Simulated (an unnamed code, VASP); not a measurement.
# CoO: VASP beside the unnamed code, part 2 of 2

Aim: how closely do two programs agree when they are given the same cell, functional and k mesh? The structure shown is the end of the unnamed-code relaxation below.

VASP 6.6.1 and the unnamed code.

So far: The structure; the unnamed code: relaxation, PBE; VASP: single point, PBE.

## (3) VASP: single point, PBE (continued)

Level of this step: PBE, spin-polarised from a ferromagnetic start; plane waves and PAW (Co, O) (VASP).

Numbers of over 12 decimals in the logs are rounded to 6 here.

From OUTCAR (step 3):

```text
ion  position               nearest neighbor table
   1  0.500  0.000  0.330-   4 1.93   4 1.93   3 1.93   3 1.93   2 2.48   2 2.48   2 2.48   2 2.48

  LATTYP: Found a simple tetragonal cell.
 ALAT       =     3.5079563491
 C/A-ratio  =     7.9232749166

 Subroutine GETGRP returns: Found 16 space group operations
 (whereof  8 operations were pure point group operations)

The static configuration has the point symmetry C_4v.
 The point group associated with its full space group is D_4h.

 Found     10 irreducible k-points:

   k-points           NKPTS =     10   k-points in BZ     NKDIM =     10   number of bands    NBANDS=     25

   dimension x,y,z NGX =    28 NGY =   28 NGZ =  210
   dimension x,y,z NGXF=    56 NGYF=   56 NGZF=  420

   ENCUT  =  520.0 eV  38.22 Ry    6.18 a.u.   6.52  6.52 51.68*2*pi/ulx,y,z

   NELECT =      30.0000    total number of electrons

 k-points in reciprocal lattice and weights: Automatic mesh
   0.00000000  0.00000000  0.00000000       0.020
   0.14285714  0.00000000  0.00000000       0.082
   0.28571429  0.00000000  0.00000000       0.082
   0.42857143  0.00000000  0.00000000       0.082
   0.14285714  0.14285714  0.00000000       0.082
   0.28571429  0.14285714  0.00000000       0.163
   0.42857143  0.14285714  0.00000000       0.163
   0.28571429  0.28571429  0.00000000       0.082
   0.42857143  0.28571429  0.00000000       0.163
   0.42857143  0.42857143  0.00000000       0.082

 dipolmoment           0.000000      0.000000     -0.000001 electrons x Angstroem

 average (electrostatic) potential at core
       1 -92.4840       2 -92.4840       3 -80.8130       4 -80.8130

 E-fermi :  -3.5689

 spin component 1
 k-point     1 :       0.0000    0.0000    0.0000
  band No.  band energies     occupation
    ...
     11      -4.7354      1.00000
     12      -4.4774      1.00000
     13      -4.4283      1.00000
     14      -4.4283      1.00000
     15      -4.2981      1.00000
     16      -3.3526      0.01305
     17      -3.3526      0.01305
     18      -3.1748      0.00038
     19      -1.9128      0.00000
     20       0.2335      0.00000
    ...

 k-point     2 :       0.1429    0.0000    0.0000
  band No.  band energies     occupation
    ...
     11      -4.8508      1.00000
     12      -4.7931      1.00000
     13      -4.6749      1.00000
     14      -4.3090      1.00000
     15      -4.1291      0.99999
     16      -3.3833      0.02386
     17      -3.3634      0.01615
     18      -3.2048      0.00069
     19      -1.5382      0.00000
     20       0.4858      0.00000
    ...

 k-point     3 :       0.2857    0.0000    0.0000
  band No.  band energies     occupation
    ...
     11      -5.3556      1.00000
     12      -5.0918      1.00000
     13      -4.9291      1.00000
     14      -4.4168      1.00000
     15      -3.8577      0.99691
     16      -3.4247      0.05296
     17      -3.4035      0.03530
     18      -3.3150      0.00619
     19      -0.5196      0.00000
     20       1.1536      0.00000
    ...

 k-point     4 :       0.4286    0.0000    0.0000
  band No.  band energies     occupation
    ...
     11      -5.8258      1.00000
     12      -5.5239      1.00000
     13      -4.9100      1.00000
     14      -4.6682      1.00000
     15      -3.6413      0.80961
     16      -3.4908      0.17324
     17      -3.4371      0.06681
     18      -3.4060      0.03706
     19       0.9697      0.00000
     20       2.1352      0.00000
    ...

 k-point     5 :       0.1429    0.1429    0.0000
  band No.  band energies     occupation
    ...
     12      -4.7978      1.00000
     13      -4.7976      1.00000
     14      -4.3398      1.00000
     15      -4.1585      0.99999
     16      -3.7375      0.96678
     17      -3.2479      0.00163
     18      -3.1317      0.00016
     19      -1.2067      0.00000
     20       0.7560      0.00000
     21       1.9377      0.00000
    ...

 k-point     6 :       0.2857    0.1429    0.0000
  band No.  band energies     occupation
    ...
     12      -5.1096      1.00000
     13      -4.9429      1.00000
     14      -4.4725      1.00000
     15      -4.0534      0.99994
     16      -3.9494      0.99950
     17      -3.3771      0.02112
     18      -3.1378      0.00018
     19      -0.2612      0.00000
     20       1.4619      0.00000
     21       2.6766      0.00000
    ...

  Total        0.1549288      0.1549288      0.0336641      0.0000000     -0.0000000     -0.0000000
  in kB        0.7257306      0.7257306      0.1576922      0.0000000     -0.0000000     -0.0000000
  external PRESSURE =       0.5363844 kB  Pullay stress =       0.0000000 kB

  energy-cutoff  :      520.00
  volume of cell :      342.03
      direct lattice vectors                 reciprocal lattice vectors
     3.507956349  0.000000000  0.000000000     0.285066261  0.000000000  0.000000000
     0.000000000  3.507956349  0.000000000     0.000000000  0.285066261  0.000000000
     0.000000000  0.000000000 27.794502549     0.000000000  0.000000000  0.035978338

 POSITION                                       TOTAL-FORCE (eV/Angst)
 -----------------------------------------------------------------------------------
      1.75398      0.00000      9.17755         0.000000      0.000000      0.000000
      0.00000      1.75398      9.17755         0.000000      0.000000      0.000000
      0.00000      0.00000      9.97448         0.000000     -0.000000      0.051648
      1.75398      1.75398      8.38063         0.000000      0.000000     -0.051648
 -----------------------------------------------------------------------------------
    total drift:                                0.000000      0.000000     -0.000264

  FREE ENERGIE OF THE ION-ELECTRON SYSTEM (eV)
  ---------------------------------------------------
  free  energy   TOTEN  =       -25.3038137226 eV

  energy  without entropy=      -25.2662772682  energy(sigma->0) =      -25.28504550

 vacuum level on the upper side and lower side of the slab         1.465         1.465

 total charge
# of ion       s       p       d       tot
------------------------------------------
    1        0.384   0.505   7.397   8.285
    2        0.384   0.505   7.397   8.285
    3        1.572   3.364   0.000   4.936
    4        1.572   3.364   0.000   4.936
--------------------------------------------------
tot          3.910   7.738  14.793  26.442

 magnetization (x)
# of ion       s       p       d       tot
------------------------------------------
    1        0.004   0.009   1.032   1.045
    2        0.004   0.009   1.032   1.045
    3        0.005   0.111   0.000   0.116
    4        0.005   0.111   0.000   0.116
--------------------------------------------------
tot          0.019   0.239   2.064   2.322

[... 6 further parts left out ...]
```

The magnetic state follows from one typed start and may not be the lowest.

## (4) Differences

Known differences besides the potentials themselves: VASP starts from the moments at which the unnamed code ended; the unnamed code cuts the interaction across the vacuum, VASP repeats the sheet with a dipole correction (LDIPOL); the data sets hold 46 valence electrons in the unnamed code (on its default PAW (the set named soft_2) files) and 30 in VASP; the cutoff is 420 eV in the unnamed code and 520 eV in VASP; site moments are counted in spheres of each program's own size. Total energies have different zeros and are not compared.

Both answers:

| quantity | unnamed code | VASP | difference |
| --- | --- | --- | --- |
| total moment (μB) | 2.30 | 2.36 | -0.06 |
| moment on Co1 (μB) | 0.98 | 1.04 | -0.07 |
| moment on Co2 (μB) | 0.98 | 1.04 | -0.07 |
| moment on O3 (μB) | 0.11 | 0.12 | 0.00 |
| moment on O4 (μB) | 0.11 | 0.12 | 0.00 |

Forces (eV/Å; atoms numbered as in POSCAR):

| atom | unnamed code x, y, z | VASP x, y, z |
| --- | --- | --- |
| Co1 | 0.000, 0.000, 0.000 | 0.000, 0.000, 0.000 |
| Co2 | 0.000, 0.000, 0.000 | 0.000, 0.000, 0.000 |
| O3 | 0.000, 0.000, -0.004 | 0.000, 0.000, 0.052 |
| O4 | 0.000, 0.000, 0.004 | 0.000, 0.000, -0.052 |

The forces differ by 23 meV/Å r.m.s., where the r.m.s. force is 0.002 eV/Å in the unnamed code and 0.021 eV/Å in VASP: the atoms lie near their places of rest in the unnamed code, so a percentage would say little (all taken over all components). Where the cell holds vacuum, a pressure given here is an average over it and none of the material.

## (5) Further runs

Further runs change the set-up of one program: the unnamed code's method, potentials or start, or VASP's data sets, cutoff or form of LDA. The table gives the unnamed code less VASP for each quantity, since a change that brings one quantity closer may part another.

| run | r.m.s. force difference (meV/Å) | total moment (μB) |
| --- | --- | --- |
| as above | 23 | -0.064 |
| VASP with the data sets Co_sv and O | 0.68 | -0.020 |

## (6) What came out

```
r.m.s. force difference (single point, PBE) : 23 meV/Å
```

What this shows: The r.m.s. force difference is 23 meV/Å (single point, PBE), beyond the 12 meV/Å picked in this series as the mark of a large difference. The data sets hold unlike numbers of valence electrons (46 in the unnamed code and 30 in VASP), so part of the differences may come from the potentials. Single point, PBE, VASP with the data sets Co_sv and O: r.m.s. force difference goes from 23 to 0.68 meV/Å; the difference in total moment goes from -0.064 to -0.020 μB. How closely two codes agree says nothing of how well the functional describes the real material.

[Lines on the potential files, build, host, timing and source positions are cut from VASP's logs without a mark.]

[Logs are printed without paths, hosts, clocks, repeated set-up lines and the standing remarks that a program may print on its own settings, such as how far it seeks lower states.]

[Hosts, paths, dates, database ids (printed as entryN), source tags and the programs' standing remarks are cut or masked in the printed files.]

[VASP runs that did not converge can be left out without a line of their own.]
